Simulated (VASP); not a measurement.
Here is a VASP 6.6.1 calculation.

INCAR

```
SYSTEM = O
  ALGO = Normal
  EDIFF = 1E-6
  ENCUT = 520
  GGA = PS
  ISIF = 2
  ISMEAR = 0
  LASPH = .True.
  LCHARG = .False.
  LREAL = .False.
  LWAVE = .False.
  NBANDS = 13
  NELM = 100
  PREC = Accurate
  SIGMA = 0.15
```

KPOINTS

```
k-points
0
Gamma
  20 20 20
  0 0 0
```

The input POSCAR:

```
O
1.0
    0.0000000000      1.6319942902      4.4021844131
    1.6375895745      0.0000000000      4.4021844131
    1.6375895745      1.6319942902      0.0000000000
O
2
Direct
    0.0593848311      0.0593848311      0.9406151689
    0.9406151689      0.9406151689      0.0593848311
```

Potentials or basis: VASP PAW PBE potentials, release 64 (O).

Command:

```sh
$ cat potpaw_PBE.64/O/POTCAR > POTCAR
$ mpirun -np 1 vasp_std > vasp.out
```

Question: Predict the pressure.

Answer: 64.0 GPa.

Question: What does it give for the band gap on the k mesh?

Answer: Zero (bands 6 and 7 overlap by 2.95 eV).

Question: Predict the largest force.

Answer: 27.016 eV/Å.

Forces on the atoms (eV/Å):
```
O     0.000   0.000  27.016
O     0.000   0.000 -27.016
```

Caveat: the cell differs from its parent crystal (atoms shifted along a free coordinate); the standard files for N, O and F lose accuracy on very short bonds; spin is off for a triplet molecule; the stress differs along the axes, from 0 to 191 GPa; this functional lacks dispersion, which holds the molecules together, so the pressure and a relaxed volume are unreliable; the PAW data sets were made with another functional, which shifts forces and pressure a little.

Time and hardware: the PBEsol single point behind this (2 atoms in its input) needed 2.3 min of wall time on one MPI rank of Intel Xeon 6975P-C (Granite Rapids). The host was shared with other jobs, which can slow a run.
